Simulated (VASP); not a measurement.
# YAlSi (Cmcm) in VASP: single point with PBEsol

Aim: the single point of YAlSi with PBEsol.

Program: VASP 6.6.1. These are calculated values, not measurements. Logs are shortened: lines on timing, memory, paths and dates and some standing lists are left out, and cuts for length are marked.

## Step 1: The cell of the first run

The structure is orthorhombic, space group Cmcm (No. 63). The conventional cell has a = 3.978 Å, b = 10.200 Å, c = 5.667 Å, α = 90.00°, β = 90.00°, γ = 90.00°. Y (site symmetry m2m) has 5 Si at 2.89 to 3.01 Å and 6 Al at 3.15 to 3.41 Å and 4 Y at 3.64 Å within 3.8 Å. Al (site symmetry 2/m) has 4 Si at 2.64 Å and 2 Al at 2.83 Å and 6 Y at 3.15 to 3.41 Å within 3.5 Å. Within 3.5 Å of Si (site symmetry m2m) lie 4 Al at 2.64 Å and 5 Y at 2.89 to 3.01 Å and 2 Si at 3.48 Å.

## Step 2: Single point, PBEsol

File INCAR:

```
SYSTEM = YAlSi
  ALGO = Normal
  EDIFF = 1E-7
  ENCUT = 520
  GGA = PS
  ISIF = 2
  ISMEAR = -1
  LASPH = .TRUE.
  LCHARG = .TRUE.
  LELF = .TRUE.
  LREAL = .FALSE.
  LVHAR = .TRUE.
  LWAVE = .FALSE.
  NBANDS = 27
  NELM = 80
  PREC = Accurate
  SIGMA = 0.05
```

File KPOINTS:

```
k-points
0
G
  9 9 6
  0 0 0
```

File POSCAR:

```
YAlSi
1.0
    1.9889644347     -5.1000436931      0.0000000000
    1.9889644347      5.1000436931      0.0000000000
    0.0000000000      0.0000000000      5.6667589554
Y Al Si
2 2 2
Direct
    0.6953734353      0.3046265647      0.2500000000
    0.3046265647      0.6953734353      0.7500000000
    0.0000000000      0.0000000000      0.0000000000
    0.0000000000      0.0000000000      0.5000000000
    0.4007642035      0.5992357965      0.2500000000
    0.5992357965      0.4007642035      0.7500000000
```

Potentials or basis: VASP PAW PBE potentials, release 64 (Y_sv, Al, Si).

Launch:

```
$ cat potpaw_PBE.64/Y_sv/POTCAR potpaw_PBE.64/Al/POTCAR potpaw_PBE.64/Si/POTCAR > POTCAR
$ mpirun -np 1 vasp_std > vasp.out
```

OUTCAR:

```text
SYSTEM = YAlSi
   EDIFF = 1E-7
   ENCUT = 520
   GGA = PS
   ISIF = 2
   ISMEAR = -1
   LASPH = .TRUE.
   LREAL = .FALSE.
   NELM = 80
   PREC = Accurate

 ion  position               nearest neighbor table
   1  0.695  0.305  0.250-   5 2.89   5 2.89   6 3.00   6 3.00   5 3.01   3 3.15   4 3.15   3 3.15
                             4 3.15   3 3.41   4 3.41   2 3.64   2 3.64   2 3.64   2 3.64
   2  0.305  0.695  0.750-   6 2.89   6 2.89   5 3.00   5 3.00   6 3.01   4 3.15   3 3.15   4 3.15
                             3 3.15   3 3.41   4 3.41   1 3.64   1 3.64   1 3.64   1 3.64
   3  0.000  0.000  0.000-   6 2.64   5 2.64   6 2.64   5 2.64   4 2.83   4 2.83   1 3.15   2 3.15
                             2 3.15   1 3.15   1 3.41   2 3.41
   4  0.000  0.000  0.500-   6 2.64   5 2.64   6 2.64   5 2.64   3 2.83   3 2.83   1 3.15   2 3.15
                             2 3.15   1 3.15   1 3.41   2 3.41
   5  0.401  0.599  0.250-   3 2.64   4 2.64   3 2.64   4 2.64   1 2.89   1 2.89   2 3.00   2 3.00
                             1 3.01
   6  0.599  0.401  0.750-   3 2.64   4 2.64   3 2.64   4 2.64   2 2.89   2 2.89   1 3.00   1 3.00
                             2 3.01

  LATTYP: Found a base centered orthorhombic cell.
 ALAT       =     3.9779288694
 B/A-ratio  =     2.5641703814
 C/A-ratio  =     1.4245500967

  Lattice vectors:

 A1 = (   1.9889644347,  -5.1000436931,   0.0000000000)
 A2 = (   1.9889644347,   5.1000436931,   0.0000000000)
 A3 = (   0.0000000000,   0.0000000000,   5.6667589554)

Analysis of symmetry for initial positions (statically):
=====================================================================
 Subroutine PRICEL returns:
 Original cell was already a primitive cell.

 Routine SETGRP: Setting up the symmetry group for a
 base centered orthorhombic supercell.

 Subroutine GETGRP returns: Found  8 space group operations
 (whereof  4 operations were pure point group operations)
 out of a pool of  8 trial point group operations.

The static configuration has the point symmetry C_2h.
 The point group associated with its full space group is D_2h.

Analysis of symmetry for dynamics (positions and initial velocities):
=====================================================================
 Subroutine PRICEL returns:
 Original cell was already a primitive cell.

 Routine SETGRP: Setting up the symmetry group for a
 base centered orthorhombic supercell.

 Subroutine GETGRP returns: Found  8 space group operations
 (whereof  4 operations were pure point group operations)
 out of a pool of  8 trial point group operations.

The dynamic configuration has the point symmetry C_2h.
 The point group associated with its full space group is D_2h.

 Subroutine INISYM returns: Found  8 space group operations
 (whereof  4 operations are pure point group operations),
 and found     1 'primitive' translations

----------------------------------------------------------------------------------------

                                     Primitive cell

  volume of cell :     114.9650

  direct lattice vectors                    reciprocal lattice vectors
     1.988964435 -5.100043693  0.000000000     0.251387099 -0.098038376  0.000000000
     1.988964435  5.100043693  0.000000000     0.251387099  0.098038376  0.000000000
     0.000000000  0.000000000  5.666758955     0.000000000  0.000000000  0.176467714

  length of vectors
     5.474159771  5.474159771  5.666758955     0.269827717  0.269827717  0.176467714

  position of ions in fractional coordinates (direct lattice)
     0.695373435  0.304626565  0.250000000
     0.304626565  0.695373435  0.750000000
     0.000000000  0.000000000  0.000000000
     0.000000000  0.000000000  0.500000000
     0.400764204  0.599235796  0.250000000
     0.599235796  0.400764204  0.750000000

  ion indices of the primitive-cell ions
   primitive index   ion index
                 1           1
                 2           2
                 3           3
                 4           4
                 5           5
                 6           6

----------------------------------------------------------------------------------------

 KPOINTS: k-points

Automatic generation of k-mesh.
 Grid dimensions read from file:
 generate k-points for:    9    9    6

 Generating k-lattice:

  Cartesian coordinates                     Fractional coordinates (reciprocal lattice)
     0.027931900 -0.010893153  0.000000000     0.111111111  0.000000000  0.000000000
     0.027931900  0.010893153  0.000000000     0.000000000  0.111111111  0.000000000
     0.000000000  0.000000000  0.029411286     0.000000000  0.000000000  0.166666667

  Length of vectors
     0.029980857  0.029980857  0.029411286

  Shift w.r.t. Gamma in fractional coordinates (k-lattice)
     0.000000000  0.000000000  0.000000000

 Subroutine IBZKPT returns following result:
 ===========================================

 Found    100 irreducible k-points:

 Following reciprocal coordinates:
            Coordinates               Weight
  0.000000  0.000000  0.000000      1.000000
  0.111111 -0.000000  0.000000      4.000000
  0.222222 -0.000000  0.000000      4.000000
  0.333333 -0.000000  0.000000      4.000000
  0.444444 -0.000000  0.000000      4.000000
  0.111111  0.111111  0.000000      2.000000
[... 16 lines left out ...]
 -0.333333  0.333333  0.000000      2.000000
  0.444444  0.444444  0.000000      2.000000
 [... further k-points ...]
   k-points           NKPTS =    100   k-points in BZ     NKDIM =    100   number of bands    NBANDS=     27
   number of dos      NEDOS =    301   number of ions     NIONS =      6
   total plane-waves  NPLWV =  74088
   dimension x,y,z NGX =    42 NGY =   42 NGZ =   42
   dimension x,y,z NGXF=    84 NGYF=   84 NGZF=   84
   ions per type =               2   2   2
   NGX,Y,Z   is equivalent  to a cutoff of  12.76, 12.76, 12.32 a.u.
   NGXF,Y,Z  is equivalent  to a cutoff of  25.51, 25.51, 24.64 a.u.
 SYSTEM =  YAlSi
   PREC   = accura    normal or accurate (medium, high low for compatibility)
   ISTART =      0    job   : 0-new  1-cont  2-samecut
   ICHARG =      2    charge: 1-file 2-atom 10-const
   ISPIN  =      1    spin polarized calculation?
   LNONCOLLINEAR =      F non collinear calculations
   LSORBIT =      F    spin-orbit coupling
   LASPH  =      T    aspherical Exc in radial PAW
   ENCUT  =  520.0 eV  38.22 Ry    6.18 a.u.  10.18 10.18 10.54*2*pi/ulx,y,z
   NELM   =     80;   NELMIN=  2; NELMDL= -5     # of ELM steps
   EDIFF  = 0.1E-06   stopping-criterion for ELM
   LREAL  =      F    real-space projection
   EDIFFG = 0.1E-05   stopping-criterion for IOM
   NSW    =      0    number of steps for IOM
   IBRION =     -1    ionic relax: 0-MD 1-quasi-New 2-CG
   NFREE  =      0    steps in history (QN), initial steepest desc. (CG)
   ISIF   =      2    stress and relaxation
   ISYM   =      2    0-nonsym 1-usesym 2-fastsym
   POTIM  = 0.5000    time-step for ionic-motion
   TEBEG  =    0.0;   TEEND  =   0.0 temperature during run
   PSTRESS=    0.0 pullay stress
   NELECT =      36.0000    total number of electrons
   NUPDOWN=      -1.0000    fix difference up-down
   EMIN   =  10.00;   EMAX   =-10.00  energy-range for DOS
   EFERMI =   0.00;   METHOD = LEGACY
   ISMEAR =    -1;   SIGMA  =   0.05  broadening in eV -4-tet -1-fermi 0-gaus
   EFERMI_NEDOS =   21; number of points for ismear=-14 and -15
   IALGO  =     38    algorithm
   IMIX   =      4    mixing-type and parameters
     AMIX     =   0.40;   BMIX     =  1.00
     AMIX_MAG =   1.60;   BMIX_MAG =  1.00
  volume/ion in A,a.u.               =      19.16       129.30
  Fermi-wavevector in a.u.,A,eV,Ry     =   1.111699  2.100806 16.815088  1.235874
  Thomas-Fermi vector in A             =   2.248265
   LORBIT       =      0    0 simple, 1 ext, 2 COOP (PROOUT), +10 PAW based schemes
   GGA     = PS    functional components
   LHFCALC =     F    Hartree Fock is set to
   AEXX    =    0.0000 exact exchange contribution
   IVDW    =     0    specifies the selected vdW correction
   LEPSILON=     F    determine dielectric tensor
   LRPA    =     F    only Hartree local field effects (RPA)
 non-spin polarized calculation
  energy-cutoff  :      520.00
  volume of cell :      114.97
 maximum number of plane-waves:      3125
 NGX is ok and might be reduce to    42
   NGX = 21   NGY = 21   NGZ = 21

 number of electron      36.0000001 magnetization

 Free energy of the ion-electron system (eV)
  ---------------------------------------------------
  ext. energy  EPLUGINS =         0.00000000
  ---------------------------------------------------
  free energy    TOTEN  =       -37.44811665 eV

  energy without entropy =      -37.43174812  energy(sigma->0) =      -37.43993238

 E-fermi :   6.4247     XC(G=0): -10.5624

 val. band max:        6.4193511562   @ k =  -0.4444   0.4444   0.3333
 cond. band min:       6.4440377494   @ k =   0.3333  -0.0000   0.0000
 fundamental gap:      0.0246865932
 Fermi energy:         6.4247496627

 k-point     1 :       0.0000    0.0000    0.0000
  band No.  band energies     occupation
      1     -35.6218      2.00000
      2     -35.5817      2.00000
      3     -15.8727      2.00000
      4     -15.7670      2.00000
      5     -15.7635      2.00000
      6     -15.6745      2.00000
[... 19 lines left out ...]
     26      10.6793      0.00000
     27      10.6955      0.00000

 k-point     2 :       0.1111   -0.0000    0.0000
  band No.  band energies     occupation
      1     -35.6199      2.00000
      2     -35.5821      2.00000
      3     -15.8611      2.00000
      4     -15.7705      2.00000
      5     -15.7622      2.00000
      6     -15.6833      2.00000
[... 19 lines left out ...]
     26      10.7188      0.00000
     27      11.0078      0.00000

 k-point     3 :       0.2222   -0.0000    0.0000
  band No.  band energies     occupation
      1     -35.6145      2.00000
      2     -35.5837      2.00000
      3     -15.8282      2.00000
      4     -15.7796      2.00000
      5     -15.7653      2.00000
      6     -15.6998      2.00000
[... 19 lines left out ...]
     26      10.4202      0.00000
     27      11.2483      0.00000

 k-point     4 :       0.3333   -0.0000    0.0000
  band No.  band energies     occupation
      1     -35.6070      2.00000
      2     -35.5869      2.00000
      3     -15.7958      2.00000
      4     -15.7793      2.00000
      5     -15.7777      2.00000
      6     -15.7071      2.00000
[... 19 lines left out ...]
     26      10.9054      0.00000
     27      11.5155      0.00000

 k-point     5 :       0.4444   -0.0000    0.0000
  band No.  band energies     occupation
      1     -35.5990      2.00000
      2     -35.5920      2.00000
      3     -15.8054      2.00000
      4     -15.7964      2.00000
      5     -15.7219      2.00000
      6     -15.7058      2.00000
[... 19 lines left out ...]
     26      10.9637      0.00000
     27      11.4106      0.00000

 k-point     6 :       0.1111    0.1111    0.0000
  band No.  band energies     occupation
      1     -35.6145      2.00000
      2     -35.5837      2.00000
      3     -15.8292      2.00000
      4     -15.7747      2.00000
      5     -15.7671      2.00000
      6     -15.6988      2.00000
[... 444 lines left out ...]
      1     -35.6139      2.00000
      2     -35.5840      2.00000
      3     -15.8210      2.00000
      4     -15.8041      2.00000
      5     -15.7629      2.00000
      6     -15.7069      2.00000
[... 19 lines left out ...]
     26      10.8366      0.00000
     27      11.0436      0.00000

 k-point    22 :      -0.4444    0.3333    0.0000
  band No.  band energies     occupation
      1     -35.6193      2.00000
      2     -35.5824      2.00000
      3     -15.8535      2.00000
      4     -15.8029      2.00000
      5     -15.7604      2.00000
      6     -15.6865      2.00000
[... 19 lines left out ...]
     26      10.0793      0.00000
     27      10.8069      0.00000

 k-point    23 :      -0.3333    0.3333    0.0000
  band No.  band energies     occupation
      1     -35.6213      2.00000
      2     -35.5819      2.00000
      3     -15.8658      2.00000
      4     -15.8000      2.00000
      5     -15.7596      2.00000
      6     -15.6765      2.00000
[... 19 lines left out ...]
     26      10.0517      0.00000
     27      10.4522      0.00000

 k-point    24 :       0.4444    0.4444    0.0000
  band No.  band energies     occupation
      1     -35.6192      2.00000
      2     -35.5825      2.00000
      3     -15.8524      2.00000
      4     -15.8065      2.00000
      5     -15.7610      2.00000
      6     -15.6870      2.00000
[... 19 lines left out ...]
     26      10.4152      0.00000
     27      10.6711      0.00000

 [... further k-points ...]

------------------------ aborting loop because EDIFF is reached ----------------------------------------

  FORCE on cell =-STRESS in cart. coord.  units (eV):
  Direction    XX          YY          ZZ          XY          YZ          ZX
  --------------------------------------------------------------------------------------
  -------------------------------------------------------------------------------------
  Total        0.0058301     -0.0234444      0.0085744      0.0000000      0.0000000      0.0000000
  in kB        0.0812496     -0.3267261      0.1194941      0.0000000      0.0000000      0.0000000
  external PRESSURE =      -0.0419941 kB  Pullay stress =       0.0000000 kB

 VOLUME and BASIS-vectors are now :
 -----------------------------------------------------------------------------
  energy-cutoff  :      520.00
  volume of cell :      114.97
      direct lattice vectors                 reciprocal lattice vectors
     1.988964435 -5.100043693  0.000000000     0.251387099 -0.098038376  0.000000000
     1.988964435  5.100043693  0.000000000     0.251387099  0.098038376  0.000000000
     0.000000000  0.000000000  5.666758955     0.000000000  0.000000000  0.176467714

 POSITION                                       TOTAL-FORCE (eV/Angst)
 -----------------------------------------------------------------------------------
      1.98896     -1.99283      1.41669         0.000000     -0.003236      0.000000
      1.98896      1.99283      4.25007         0.000000      0.003236     -0.000000
      0.00000      0.00000      0.00000         0.000000      0.000000     -0.000000
      0.00000      0.00000      2.83338        -0.000000      0.000000     -0.000000
      1.98896      1.01221      1.41669         0.000000     -0.002242     -0.000000
      1.98896     -1.01221      4.25007         0.000000      0.002242      0.000000
 -----------------------------------------------------------------------------------
    total drift:                                0.000000     -0.000000      0.000000

  FREE ENERGIE OF THE ION-ELECTRON SYSTEM (eV)
  ---------------------------------------------------
  free  energy   TOTEN  =       -37.4481166454 eV

  energy  without entropy=      -37.4317481223  energy(sigma->0) =      -37.43993238
```

It took 11 min on 1 thread of Oxide Virtual Turin-like, shared host; peak memory 0.44 GiB.

Results:

* Free energy: -37.4481 eV
* Pressure: 0.0 GPa
* Largest force: 0.003 eV/Å
* Band gap on the k mesh: zero (bands 18 and 19 overlap by 1.38 eV)

Forces on the atoms (eV/Å):
```
Y    0.000 -0.003  0.000
Y    0.000  0.003  0.000
Al   0.000  0.000  0.000
Al   0.000  0.000  0.000
Si   0.000 -0.002  0.000
Si   0.000  0.002  0.000
```

Levels at points of the mesh, in eV from the Fermi level:
```tsv
k point	band 14	band 15	band 16	band 17	band 18	band 19	band 20	band 21	band 22	band 23
(0.00, 0.00, 0.00)	-2.42	-1.89	-1.78	-1.21	-0.76	0.88	1.12	1.86	2.15	2.97
(0.00, 0.00, 0.50)	-2.42	-2.16	-2.16	-0.94	-0.94	1.10	1.10	1.55	1.55	2.45
```

Caveat: the PAW data sets were made with another functional, which shifts forces and pressure a little.

The gap in the log of VASP goes by the Fermi energy; the results here count the filled bands.